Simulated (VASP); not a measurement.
# BaAlSn (P3m1) in VASP: single point with PBEsol

Aim: the single point of BaAlSn with PBEsol.

Everything below comes from runs of VASP 6.6.1. Logs are shortened: lines on timing, memory, paths and dates and some standing lists are left out, and cuts for length are marked.

## 1. The cell of the first run

It takes space group P3m1 (No. 156, trigonal). The conventional cell has a = 4.596 Å, b = 4.596 Å, c = 4.989 Å, α = 90.00°, β = 90.00°, γ = 120.00°. Ba (site symmetry 3m) has 6 Al at 3.49 to 3.80 Å and 6 Sn at 3.53 to 3.76 Å and 6 Ba at 4.60 Å within 4.6 Å. Al (site symmetry 3m) has 3 Sn at 2.65 Å and 3 Ba at 3.49 Å within 3.5 Å. Sn (site symmetry 3m) has 3 Al at 2.65 Å and 3 Ba at 3.53 Å within 3.6 Å.

## 2. Single point, PBEsol (strained and its atoms moved)

INCAR

```
SYSTEM = BaAlSn
ALGO = Normal
EDIFF = 1E-7
ENCUT = 520
GGA = PS
ISIF = 2
ISMEAR = 0
LASPH = .TRUE.
LCHARG = .FALSE.
LREAL = .FALSE.
LWAVE = .FALSE.
NBANDS = 20
NELM = 100
PREC = Accurate
SIGMA = 0.1
```

KPOINTS

```
k-points
0
G
  12 12 8
  0 0 0
```

POSCAR

```
BaAlSn
1.0
    4.5958111466      0.0000000000      0.0000000000
   -2.2979055733      3.9800892039      0.0000000000
    0.0000000000      0.0000000000      4.9887779406
Ba Al Sn
1 1 1
Direct
    0.6666666700      0.3333333300      0.0265654997
    0.0000000000      0.0000000000      0.4812142127
    0.3333333300      0.6666666700      0.4922202876
```

Potentials or basis: VASP PAW PBE potentials, release 64 (Ba_sv, Al, Sn_d).

Command:

```bash
> cat potpaw_PBE.64/Ba_sv/POTCAR potpaw_PBE.64/Al/POTCAR potpaw_PBE.64/Sn_d/POTCAR > POTCAR
> mpirun -np 1 vasp_std > vasp.out
```

OUTCAR:

```text
SYSTEM = BaAlSn
   EDIFF = 1E-7
   ENCUT = 520
   GGA = PS
   ISIF = 2
   ISMEAR = 0
   LASPH = .TRUE.
   LREAL = .FALSE.
   NELM = 100
   PREC = Accurate

 ion  position               nearest neighbor table
   1  0.667  0.333  0.027-   2 3.49   2 3.49   2 3.49   3 3.53   3 3.53   3 3.53   3 3.76   3 3.76
                             3 3.76   2 3.80   2 3.80   2 3.80
   2  0.000  0.000  0.481-   3 2.65   3 2.65   3 2.65   1 3.49   1 3.49   1 3.49   1 3.80   1 3.80
                             1 3.80
   3  0.333  0.667  0.492-   2 2.65   2 2.65   2 2.65   1 3.53   1 3.53   1 3.53   1 3.76   1 3.76
                             1 3.76

  LATTYP: Found a hexagonal cell.
 ALAT       =     4.5958111466
 C/A-ratio  =     1.0855054269

  Lattice vectors:

 A1 = (   4.5958111466,   0.0000000000,   0.0000000000)
 A2 = (  -2.2979055733,   3.9800892039,   0.0000000000)
 A3 = (   0.0000000000,   0.0000000000,   4.9887779406)

Analysis of symmetry for initial positions (statically):
=====================================================================
 Subroutine PRICEL returns:
 Original cell was already a primitive cell.

 Routine SETGRP: Setting up the symmetry group for a
 hexagonal supercell.

 Subroutine GETGRP returns: Found  6 space group operations
 (whereof  6 operations were pure point group operations)
 out of a pool of 24 trial point group operations.

The static configuration has the point symmetry C_3v.

Analysis of symmetry for dynamics (positions and initial velocities):
=====================================================================
 Subroutine PRICEL returns:
 Original cell was already a primitive cell.

 Routine SETGRP: Setting up the symmetry group for a
 hexagonal supercell.

 Subroutine GETGRP returns: Found  6 space group operations
 (whereof  6 operations were pure point group operations)
 out of a pool of 24 trial point group operations.

The dynamic configuration has the point symmetry C_3v.

 Subroutine INISYM returns: Found  6 space group operations
 (whereof  6 operations are pure point group operations),
 and found     1 'primitive' translations

----------------------------------------------------------------------------------------

                                     Primitive cell

  volume of cell :      91.2534

  direct lattice vectors                    reciprocal lattice vectors
     4.595811147  0.000000000  0.000000000     0.217589446  0.125625325  0.000000000
    -2.297905573  3.980089204  0.000000000     0.000000000  0.251250650  0.000000000
     0.000000000  0.000000000  4.988777941     0.000000000  0.000000000  0.200449892

  length of vectors
     4.595811147  4.595811147  4.988777941     0.251250650  0.251250650  0.200449892

  position of ions in fractional coordinates (direct lattice)
     0.666666670  0.333333330  0.026565500
     0.000000000  0.000000000  0.481214213
     0.333333330  0.666666670  0.492220288

  ion indices of the primitive-cell ions
   primitive index   ion index
                 1           1
                 2           2
                 3           3

----------------------------------------------------------------------------------------

 KPOINTS: k-points

Automatic generation of k-mesh.
 Grid dimensions read from file:
 generate k-points for:   12   12    8

 Generating k-lattice:

  Cartesian coordinates                     Fractional coordinates (reciprocal lattice)
     0.018132454  0.010468777  0.000000000     0.083333333  0.000000000  0.000000000
     0.000000000  0.020937554  0.000000000     0.000000000  0.083333333  0.000000000
     0.000000000  0.000000000  0.025056237     0.000000000  0.000000000  0.125000000

  Length of vectors
     0.020937554  0.020937554  0.025056237

  Shift w.r.t. Gamma in fractional coordinates (k-lattice)
     0.000000000  0.000000000  0.000000000

 Subroutine IBZKPT returns following result:
 ===========================================

 Found    131 irreducible k-points:

 Following reciprocal coordinates:
            Coordinates               Weight
  0.000000  0.000000  0.000000      1.000000
  0.083333  0.000000  0.000000      6.000000
  0.166667 -0.000000  0.000000      6.000000
  0.250000 -0.000000  0.000000      6.000000
  0.333333  0.000000  0.000000      6.000000
  0.416667 -0.000000  0.000000      6.000000
[... 16 lines left out ...]
  0.166667 -0.000000  0.125000      6.000000
  0.000000  0.166667  0.125000      6.000000
 [... further k-points ...]
   k-points           NKPTS =    131   k-points in BZ     NKDIM =    131   number of bands    NBANDS=     20
   number of dos      NEDOS =    301   number of ions     NIONS =      3
   total plane-waves  NPLWV =  51840
   dimension x,y,z NGX =    36 NGY =   36 NGZ =   40
   dimension x,y,z NGXF=    72 NGYF=   72 NGZF=   80
   ions per type =               1   1   1
   NGX,Y,Z   is equivalent  to a cutoff of  13.02, 13.02, 13.33 a.u.
   NGXF,Y,Z  is equivalent  to a cutoff of  26.04, 26.04, 26.66 a.u.
 SYSTEM =  BaAlSn
   PREC   = accura    normal or accurate (medium, high low for compatibility)
   ISTART =      0    job   : 0-new  1-cont  2-samecut
   ICHARG =      2    charge: 1-file 2-atom 10-const
   ISPIN  =      1    spin polarized calculation?
   LNONCOLLINEAR =      F non collinear calculations
   LSORBIT =      F    spin-orbit coupling
   LASPH  =      T    aspherical Exc in radial PAW
   ENCUT  =  520.0 eV  38.22 Ry    6.18 a.u.   8.55  8.55  9.28*2*pi/ulx,y,z
   NELM   =    100;   NELMIN=  2; NELMDL= -5     # of ELM steps
   EDIFF  = 0.1E-06   stopping-criterion for ELM
   LREAL  =      F    real-space projection
   EDIFFG = 0.1E-05   stopping-criterion for IOM
   NSW    =      0    number of steps for IOM
   IBRION =     -1    ionic relax: 0-MD 1-quasi-New 2-CG
   NFREE  =      0    steps in history (QN), initial steepest desc. (CG)
   ISIF   =      2    stress and relaxation
   ISYM   =      2    0-nonsym 1-usesym 2-fastsym
   POTIM  = 0.5000    time-step for ionic-motion
   TEBEG  =    0.0;   TEEND  =   0.0 temperature during run
   PSTRESS=    0.0 pullay stress
   NELECT =      27.0000    total number of electrons
   NUPDOWN=      -1.0000    fix difference up-down
   EMIN   =  10.00;   EMAX   =-10.00  energy-range for DOS
   EFERMI =   0.00;   METHOD = LEGACY
   ISMEAR =     0;   SIGMA  =   0.10  broadening in eV -4-tet -1-fermi 0-gaus
   EFERMI_NEDOS =   21; number of points for ismear=-14 and -15
   IALGO  =     38    algorithm
   IMIX   =      4    mixing-type and parameters
     AMIX     =   0.40;   BMIX     =  1.00
     AMIX_MAG =   1.60;   BMIX_MAG =  1.00
  volume/ion in A,a.u.               =      30.42       205.27
  Fermi-wavevector in a.u.,A,eV,Ry     =   1.090887  2.061477 16.191397  1.190034
  Thomas-Fermi vector in A             =   2.227121
   LORBIT       =      0    0 simple, 1 ext, 2 COOP (PROOUT), +10 PAW based schemes
   GGA     = PS    functional components
   LHFCALC =     F    Hartree Fock is set to
   AEXX    =    0.0000 exact exchange contribution
   IVDW    =     0    specifies the selected vdW correction
   LEPSILON=     F    determine dielectric tensor
   LRPA    =     F    only Hartree local field effects (RPA)
 non-spin polarized calculation
 Gauss-broadening in eV      SIGMA  =   0.10
  energy-cutoff  :      520.00
  volume of cell :       91.25
 maximum number of plane-waves:      2521
 NGX is ok and might be reduce to    36
   NGX = 17   NGY = 17   NGZ = 19

 number of electron      26.9999992 magnetization

 Free energy of the ion-electron system (eV)
  ---------------------------------------------------
  ext. energy  EPLUGINS =         0.00000000
  ---------------------------------------------------
  free energy    TOTEN  =       -11.84131696 eV

  energy without entropy =      -11.83442141  energy(sigma->0) =      -11.83786919

 E-fermi :   4.7663     XC(G=0):  -9.3600

 val. band max:        4.7531196339   @ k =   0.3333   0.2500   0.1250
 cond. band min:       4.7807871803   @ k =   0.2500   0.0833   0.5000
 fundamental gap:      0.0276675464
 Fermi energy:         4.7663047255

 k-point     1 :       0.0000    0.0000    0.0000
  band No.  band energies     occupation
      1     -22.9756      2.00000
      2     -16.3393      2.00000
      3     -16.3393      2.00000
      4     -16.2804      2.00000
      5     -16.2668      2.00000
      6     -16.2668      2.00000
[... 12 lines left out ...]
     19       8.4722      0.00000
     20       8.8942      0.00000

 k-point     2 :       0.0833    0.0000    0.0000
  band No.  band energies     occupation
      1     -22.9741      2.00000
      2     -16.3393      2.00000
      3     -16.3386      2.00000
      4     -16.2800      2.00000
      5     -16.2671      2.00000
      6     -16.2669      2.00000
[... 12 lines left out ...]
     19       8.3737      0.00000
     20       8.7619      0.00000

 k-point     3 :       0.1667   -0.0000    0.0000
  band No.  band energies     occupation
      1     -22.9700      2.00000
      2     -16.3394      2.00000
      3     -16.3367      2.00000
      4     -16.2788      2.00000
      5     -16.2679      2.00000
      6     -16.2670      2.00000
[... 12 lines left out ...]
     19       8.1831      0.00000
     20       8.5547      0.00000

 k-point     4 :       0.2500   -0.0000    0.0000
  band No.  band energies     occupation
      1     -22.9644      2.00000
      2     -16.3396      2.00000
      3     -16.3342      2.00000
      4     -16.2771      2.00000
      5     -16.2691      2.00000
      6     -16.2673      2.00000
[... 429 lines left out ...]
 k-point    23 :       0.1667   -0.0000    0.1250
  band No.  band energies     occupation
      1     -22.9692      2.00000
      2     -16.3394      2.00000
      3     -16.3367      2.00000
      4     -16.2784      2.00000
      5     -16.2680      2.00000
      6     -16.2672      2.00000
[... 12 lines left out ...]
     19       8.7249      0.00000
     20       8.8636      0.00000

 k-point    24 :       0.0000    0.1667    0.1250
  band No.  band energies     occupation
      1     -22.9692      2.00000
      2     -16.3394      2.00000
      3     -16.3367      2.00000
      4     -16.2785      2.00000
      5     -16.2680      2.00000
      6     -16.2672      2.00000
[... 12 lines left out ...]
     19       8.6263      0.00000
     20       8.7199      0.00000

 [... further k-points ...]

------------------------ aborting loop because EDIFF is reached ----------------------------------------

  FORCE on cell =-STRESS in cart. coord.  units (eV):
  Direction    XX          YY          ZZ          XY          YZ          ZX
  --------------------------------------------------------------------------------------
  -------------------------------------------------------------------------------------
  Total        0.9427463      0.9427463      0.8515784      0.0000000     -0.0000000      0.0000000
  in kB       16.5522210     16.5522210     14.9515446      0.0000000     -0.0000000      0.0000000
  external PRESSURE =      16.0186622 kB  Pullay stress =       0.0000000 kB

 VOLUME and BASIS-vectors are now :
 -----------------------------------------------------------------------------
  energy-cutoff  :      520.00
  volume of cell :       91.25
      direct lattice vectors                 reciprocal lattice vectors
     4.595811147  0.000000000  0.000000000     0.217589446  0.125625325  0.000000000
    -2.297905573  3.980089204  0.000000000     0.000000000  0.251250650  0.000000000
     0.000000000  0.000000000  4.988777941     0.000000000  0.000000000  0.200449892

 POSITION                                       TOTAL-FORCE (eV/Angst)
 -----------------------------------------------------------------------------------
      2.29791      1.32670      0.13253         0.000000     -0.000000     -0.667489
      0.00000      0.00000      2.40067         0.000000      0.000000      0.255853
     -0.00000      2.65339      2.45558        -0.000000      0.000000      0.411636
 -----------------------------------------------------------------------------------
    total drift:                                0.000000     -0.000000     -0.000526

  FREE ENERGIE OF THE ION-ELECTRON SYSTEM (eV)
  ---------------------------------------------------
  free  energy   TOTEN  =       -11.8413169623 eV

  energy  without entropy=      -11.8344214080  energy(sigma->0) =      -11.83786919
```

It took 3.4 min on 1 thread of Intel Xeon Platinum 8259CL at 2.50GHz (Skylake/Cascade Lake), shared host; peak memory 0.42 GiB.

Results:

```
Free energy            : -11.8413 eV
Pressure               : 1.6 GPa
Largest force          : 0.667 eV/Å
Band gap on the k mesh : zero (an odd number of electrons rules out a gap without spin polarisation)
```

Forces in eV/Å, atoms in the order of the input:
```
Ba   0.000  0.000 -0.667
Al   0.000  0.000  0.256
Sn   0.000  0.000  0.412
```

Caveat: the cell differs from its parent crystal (strained and its atoms moved); the PAW data sets were made with another functional, which shifts forces and pressure a little; spin-orbit coupling is left out, which moves the levels of the heavy elements.

The gap in the log of VASP goes by the Fermi energy; the results here count the filled bands.